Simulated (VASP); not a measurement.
# Li3PO4 (Pmn2_1) in VASP: electric field gradients with r2SCAN

Aim: the electric field gradients of Li3PO4 with r2SCAN.

Everything below comes from runs of VASP 6.6.1. Logs are shortened: lines on timing, memory, paths and dates and some standing lists are left out, and cuts for length are marked.

### 1 The cell of the first run

The structure is orthorhombic, space group Pmn2_1 (No. 31). The conventional cell has a = 6.057 Å, b = 5.202 Å, c = 4.813 Å, α = 90.00°, β = 90.00°, γ = 90.00°. Li (site symmetry m) has 4 O at 1.94 to 2.00 Å within 2.6 Å. Within 2.5 Å of Li (site symmetry 1) lie 4 O at 1.90 to 1.95 Å. Within 2.1 Å of P (site symmetry m) lie 4 O at 1.54 Å. Within 2.1 Å of O (site symmetry 1) lie 1 P at 1.54 Å and 3 Li at 1.94 to 2.00 Å. O (site symmetry m) has 1 P at 1.54 Å and 3 Li at 1.95 to 1.98 Å within 2.1 Å. Within 2.1 Å of O (site symmetry m) lie 1 P at 1.54 Å and 3 Li at 1.90 to 1.94 Å.

### 2 Electric field gradients, r2SCAN

File POSCAR:

```
Li3PO4
1.0
    6.0574667800      0.0000000000      0.0000000000
    0.0000000000      5.2019761300      0.0000000000
    0.0000000000      0.0000000000      4.8134113300
Li P O
6 2 8
Direct
    0.0000000000      0.8421350400      0.5097160600
    0.5000000000      0.1578649600      0.0097160600
    0.2515256600      0.3277153700      0.5090582400
    0.2484743400      0.6722846300      0.0090582400
    0.7515256600      0.6722846300      0.0090582400
    0.7484743400      0.3277153700      0.5090582400
    0.5000000000      0.8254373800      0.5009835100
    0.0000000000      0.1745626200      0.0009835100
    0.7912975700      0.3131979800      0.1079422100
    0.5000000000      0.1064707800      0.6030606200
    0.5000000000      0.8198206700      0.1811419100
    0.0000000000      0.1801793300      0.6811419100
    0.2912975700      0.6868020200      0.6079422100
    0.2087024300      0.3131979800      0.1079422100
    0.0000000000      0.8935292200      0.1030606200
    0.7087024300      0.6868020200      0.6079422100
```

File INCAR.step1:

```
  PREC = Accurate
  ENCUT = 520
  ISMEAR = -1
  SIGMA = 0.02
  LREAL = Auto
  LASPH = True
  NELM = 100
  NBANDS = 52
  GGA = PE
  ALGO = Normal
  EDIFF = 1E-4
  LWAVE = True
  LCHARG = False
```

File INCAR.step2:

```
  PREC = Accurate
  ENCUT = 520
  EDIFF = 1E-8
  ISMEAR = -1
  SIGMA = 0.02
  LREAL = Auto
  LASPH = True
  NELM = 100
  ALGO = Normal
  ISIF = 2
  LWAVE = False
  LCHARG = False
  METAGGA = R2SCAN
  LMIXTAU = True
  LEFG = True
  NBANDS = 52
  ISTART = 1
```

File KPOINTS:

```
regular mesh
0
Gamma
  4 4 4
```

Potentials or basis: VASP PAW PBE potentials, release 64 (Li_sv, P, O).

Command:

```
cat potpaw_PBE.64/Li_sv/POTCAR potpaw_PBE.64/P/POTCAR potpaw_PBE.64/O/POTCAR > POTCAR
cp INCAR.step1 INCAR
mpirun -np 1 vasp_std > vasp.out
cp INCAR.step2 INCAR
mpirun -np 1 vasp_std > vasp.out
```

OUTCAR:

```text
PREC = Accurate
   ENCUT = 520
   EDIFF = 1E-8
   ISMEAR = -1
   LREAL = Auto
   LASPH = True
   NELM = 100
   ISIF = 2
   METAGGA = R2SCAN
   ISTART = 1

 ion  position               nearest neighbor table
   1  0.000  0.842  0.510-  12 1.94  15 1.98  13 2.00  16 2.00
   2  0.500  0.158  0.010-  11 1.94  10 1.98   9 2.00  14 2.00
   3  0.252  0.328  0.509-  12 1.90  13 1.94  10 1.95  14 1.95
   4  0.248  0.672  0.009-  11 1.90  14 1.94  15 1.95  13 1.95
   5  0.752  0.672  0.009-  11 1.90   9 1.94  15 1.95  16 1.95
   6  0.748  0.328  0.509-  12 1.90  16 1.94  10 1.95   9 1.95
[... 8 lines left out ...]
  15  0.000  0.894  0.103-   8 1.54   5 1.95   4 1.95   1 1.98
  16  0.709  0.687  0.608-   7 1.54   6 1.94   5 1.95   1 2.00

  LATTYP: Found a simple orthorhombic cell.
 ALAT       =     4.8134113300
 B/A-ratio  =     1.0807254509
 C/A-ratio  =     1.2584560854

  Lattice vectors:

 A1 = (   0.0000000000,   0.0000000000,  -4.8134113300)
 A2 = (   0.0000000000,   5.2019761300,   0.0000000000)
 A3 = (   6.0574667800,   0.0000000000,   0.0000000000)

Analysis of symmetry for initial positions (statically):
=====================================================================
 Subroutine PRICEL returns:
 Original cell was already a primitive cell.

 Routine SETGRP: Setting up the symmetry group for a
 simple orthorhombic supercell.

 Subroutine GETGRP returns: Found  4 space group operations
 (whereof  2 operations were pure point group operations)
 out of a pool of  8 trial point group operations.

The static configuration has the point symmetry C_1h.
 The point group associated with its full space group is C_2v.

Analysis of symmetry for dynamics (positions and initial velocities):
=====================================================================
 Subroutine PRICEL returns:
 Original cell was already a primitive cell.

 Routine SETGRP: Setting up the symmetry group for a
 simple orthorhombic supercell.

 Subroutine GETGRP returns: Found  4 space group operations
 (whereof  2 operations were pure point group operations)
 out of a pool of  8 trial point group operations.

The dynamic configuration has the point symmetry C_1h.
 The point group associated with its full space group is C_2v.

 Subroutine INISYM returns: Found  4 space group operations
 (whereof  2 operations are pure point group operations),
 and found     1 'primitive' translations

----------------------------------------------------------------------------------------

                                     Primitive cell

  volume of cell :     151.6744

  direct lattice vectors                    reciprocal lattice vectors
     6.057466780  0.000000000  0.000000000     0.165085511  0.000000000  0.000000000
     0.000000000  5.201976130  0.000000000     0.000000000  0.192234638  0.000000000
     0.000000000  0.000000000  4.813411330     0.000000000  0.000000000  0.207752866

  length of vectors
     6.057466780  5.201976130  4.813411330     0.165085511  0.192234638  0.207752866

  position of ions in fractional coordinates (direct lattice)
     0.000000000  0.842135040  0.509716060
     0.500000000  0.157864960  0.009716060
     0.251525660  0.327715370  0.509058240
     0.248474340  0.672284630  0.009058240
     0.751525660  0.672284630  0.009058240
     0.748474340  0.327715370  0.509058240
[... 8 lines left out ...]
     0.000000000  0.893529220  0.103060620
     0.708702430  0.686802020  0.607942210

  ion indices of the primitive-cell ions
   primitive index   ion index
                 1           1
                 2           2
                 3           3
                 4           4
                 5           5
                 6           6
[... 8 lines left out ...]
                15          15
                16          16

----------------------------------------------------------------------------------------

 KPOINTS: regular mesh

[... 72 lines left out ...]
   NFREE  =      0    steps in history (QN), initial steepest desc. (CG)
   ISIF   =      2    stress and relaxation
   ISYM   =      2    0-nonsym 1-usesym 2-fastsym
   POTIM  = 0.5000    time-step for ionic-motion
   TEBEG  =    0.0;   TEEND  =   0.0 temperature during run
   PSTRESS=    0.0 pullay stress
   NELECT =      76.0000    total number of electrons
   NUPDOWN=      -1.0000    fix difference up-down
   EMIN   =  10.00;   EMAX   =-10.00  energy-range for DOS
   EFERMI =   0.00;   METHOD = LEGACY
   ISMEAR =    -1;   SIGMA  =   0.02  broadening in eV -4-tet -1-fermi 0-gaus
   EFERMI_NEDOS =   21; number of points for ismear=-14 and -15
   IALGO  =     38    algorithm
   IMIX   =      4    mixing-type and parameters
     AMIX     =   0.40;   BMIX     =  1.00
     AMIX_MAG =   1.60;   BMIX_MAG =  1.00
  volume/ion in A,a.u.               =       9.48        63.97
  Fermi-wavevector in a.u.,A,eV,Ry     =   1.300295  2.457201 23.004284  1.690767
  Thomas-Fermi vector in A             =   2.431503
   LORBIT       =      0    0 simple, 1 ext, 2 COOP (PROOUT), +10 PAW based schemes
   METAGGA = R2SCAN    functional components
   LHFCALC =     F    Hartree Fock is set to
   AEXX    =    0.0000 exact exchange contribution
   IVDW    =     0    specifies the selected vdW correction
   LEPSILON=     F    determine dielectric tensor
   LRPA    =     F    only Hartree local field effects (RPA)
 non-spin polarized calculation
  energy-cutoff  :      520.00
  volume of cell :      151.67
 maximum number of plane-waves:      4120
 NGX is ok and might be reduce to    48
   NGX = 23   NGY = 19   NGZ = 17

 number of electron      76.0000036 magnetization

 Free energy of the ion-electron system (eV)
  ---------------------------------------------------
  ext. energy  EPLUGINS =         0.00000000
  ---------------------------------------------------
  free energy    TOTEN  =      -122.12943748 eV

  energy without entropy =     -122.12943748  energy(sigma->0) =     -122.12943748

 E-fermi :   1.6408     XC(G=0): -10.3502

 val. band max:        1.1048122902   @ k =   0.0000   0.5000   0.0000
 cond. band min:       8.0543240541   @ k =   0.0000   0.0000   0.0000
 fundamental gap:      6.9495117640
 Fermi energy:         1.6407813215

 k-point     1 :       0.0000    0.0000    0.0000
  band No.  band energies     occupation
      1     -42.4152      2.00000
      2     -42.4142      2.00000
      3     -42.0770      2.00000
      4     -42.0668      2.00000
      5     -42.0662      2.00000
      6     -42.0559      2.00000
[... 1261 lines left out ...]
     49      13.5285      0.00000
     50      13.5285      0.00000

 [... further k-points ...]

 [bands above 50 left out]

------------------------ aborting loop because EDIFF is reached ----------------------------------------

  FORCE on cell =-STRESS in cart. coord.  units (eV):
  Direction    XX          YY          ZZ          XY          YZ          ZX
  --------------------------------------------------------------------------------------
  -------------------------------------------------------------------------------------
  Total        0.5210612      0.4192272      0.3979962      0.0000000      0.0000000      0.0000000
  in kB        5.5041079      4.4284083      4.2041401      0.0000000      0.0000000      0.0000000
  external PRESSURE =       4.7122188 kB  Pullay stress =       0.0000000 kB

 VOLUME and BASIS-vectors are now :
 -----------------------------------------------------------------------------
  energy-cutoff  :      520.00
  volume of cell :      151.67
      direct lattice vectors                 reciprocal lattice vectors
     6.057466780  0.000000000  0.000000000     0.165085511  0.000000000  0.000000000
     0.000000000  5.201976130  0.000000000     0.000000000  0.192234638  0.000000000
     0.000000000  0.000000000  4.813411330     0.000000000  0.000000000  0.207752866

 POSITION                                       TOTAL-FORCE (eV/Angst)
 -----------------------------------------------------------------------------------
      0.00000      4.38077      2.45347         0.000000      0.013338     -0.023095
      3.02873      0.82121      0.04677         0.000000     -0.013338     -0.023095
      1.52361      1.70477      2.45031         0.059700      0.005622      0.025466
      1.50513      3.49721      0.04360        -0.059700     -0.005622      0.025466
      4.55234      3.49721      0.04360         0.059700     -0.005622      0.025466
      4.53386      1.70477      2.45031        -0.059700      0.005622      0.025466
[... 8 lines left out ...]
      0.00000      4.64812      0.49607         0.000000     -0.028746     -0.027366
      4.29294      3.57273      2.92628         0.020659     -0.033904     -0.016964
 -----------------------------------------------------------------------------------
    total drift:                                0.000000      0.000000      0.091343

  FREE ENERGIE OF THE ION-ELECTRON SYSTEM (eV)
  ---------------------------------------------------
  free  energy   TOTEN  =      -122.1294374791 eV

  energy  without entropy=     -122.1294374791  energy(sigma->0) =     -122.12943748

 Electric field gradients (V/A^2)
---------------------------------------------------------------------
 ion       V_xx      V_yy      V_zz      V_xy      V_xz      V_yz
---------------------------------------------------------------------
   1      -0.498     0.475     0.023    -0.000    -0.000    -0.215
   2      -0.498     0.475     0.023    -0.000     0.000     0.215
   3       0.255    -0.259     0.004     0.115    -0.041     0.114
   4       0.255    -0.259     0.004     0.115     0.041    -0.114
   5       0.255    -0.259     0.004    -0.115    -0.041    -0.114
   6       0.255    -0.259     0.004    -0.115     0.041     0.114
[... 8 lines left out ...]
  15     -48.178    73.545   -25.367    -0.000    -0.000   -36.176
  16      45.861   -16.191   -29.670   -48.159    32.710   -19.185
---------------------------------------------------------------------

 Electric field gradients after diagonalization (V/A^2)
 (convention: |V_zz| > |V_xx| > |V_yy|)
----------------------------------------------------------------------
 ion       V_xx      V_yy      V_zz     asymmetry (V_yy - V_xx)/ V_zz
----------------------------------------------------------------------
   1      -0.498    -0.063     0.561       0.776
   2      -0.498    -0.063     0.561       0.776
   3       0.281     0.046    -0.327       0.717
   4       0.281     0.046    -0.327       0.717
   5       0.281     0.046    -0.327       0.717
   6       0.281     0.046    -0.327       0.717
[... 8 lines left out ...]
  15     -48.178   -37.186    85.364       0.129
  16     -43.472   -41.214    84.686       0.027
----------------------------------------------------------------------

           NMR quadrupolar parameters

 Cq : quadrupolar parameter    Cq=e*Q*V_zz/h
 eta: asymmetry parameters     (V_yy - V_xx)/ V_zz
 Q  : nuclear electric quadrupole moment in mb (millibarn)
----------------------------------------------------------------------
 ion       Cq(MHz)       eta       Q (mb)
----------------------------------------------------------------------
   1       0.001       0.776       1.000
   2       0.001       0.776       1.000
   3      -0.001       0.717       1.000
   4      -0.001       0.717       1.000
   5      -0.001       0.717       1.000
   6      -0.001       0.717       1.000
[... 8 lines left out ...]
  15       0.206       0.129       1.000
  16       0.205       0.027       1.000
----------------------------------------------------------------------
```

Wall time 19 min (1 thread of Intel Xeon Platinum 8488C (Sapphire Rapids), shared host); peak memory 0.34 GiB.

Results:

```yaml
Free_energy: -122.1294 eV
Largest_force: 0.068 eV/Å
Band_gap_on_the_k_mesh: 6.95 eV (least direct gap 7.08 eV)
Largest_electric_field_gradient_by_atom: Li +0.6, -0.3 (each value once); P +1.1; O +84.7, +85.4, +84.9 (each value once) V/Å²
```

Forces in eV/Å, atoms in the order of the input:
```
Li   0.000  0.013 -0.023
Li   0.000 -0.013 -0.023
Li   0.060  0.006  0.025
Li  -0.060 -0.006  0.025
Li   0.060 -0.006  0.025
Li  -0.060  0.006  0.025
P    0.000  0.044  0.051
P    0.000 -0.044  0.051
O   -0.021  0.034 -0.017
O    0.000  0.029 -0.027
O    0.000 -0.003 -0.018
O    0.000  0.003 -0.018
O   -0.021 -0.034 -0.017
O    0.021  0.034 -0.017
O    0.000 -0.029 -0.027
O    0.021 -0.034 -0.017
```

Electric field gradients, principal values (V/Å²):
| atom | least | middle | greatest (by size) |
| --- | --- | --- | --- |
| 1 Li | -0.063 | -0.498 | 0.561 |
| 2 Li | -0.063 | -0.498 | 0.561 |
| 3 Li | 0.046 | 0.281 | -0.327 |
| 4 Li | 0.046 | 0.281 | -0.327 |
| 5 Li | 0.046 | 0.281 | -0.327 |
| 6 Li | 0.046 | 0.281 | -0.327 |
| 7 P | -0.047 | -1.102 | 1.149 |
| 8 P | -0.047 | -1.102 | 1.149 |
| 9 O | -41.214 | -43.472 | 84.686 |
| 10 O | -37.186 | -48.178 | 85.364 |
| 11 O | -37.855 | -47.046 | 84.901 |
| 12 O | -37.855 | -47.046 | 84.901 |
| 13 O | -41.214 | -43.472 | 84.686 |
| 14 O | -41.214 | -43.472 | 84.686 |
| 15 O | -37.186 | -48.178 | 85.364 |
| 16 O | -41.214 | -43.472 | 84.686 |

Caveat: the cutoff is under 1.25 times the usual one of these potentials, so pressure, stress and relaxed cells hold a basis-set (Pulay) error; without QUAD_EFG the Cq values of the log hold for a quadrupole moment of 1 mb, not for the nuclei; the PAW data sets were made with another functional, which shifts forces and pressure a little.
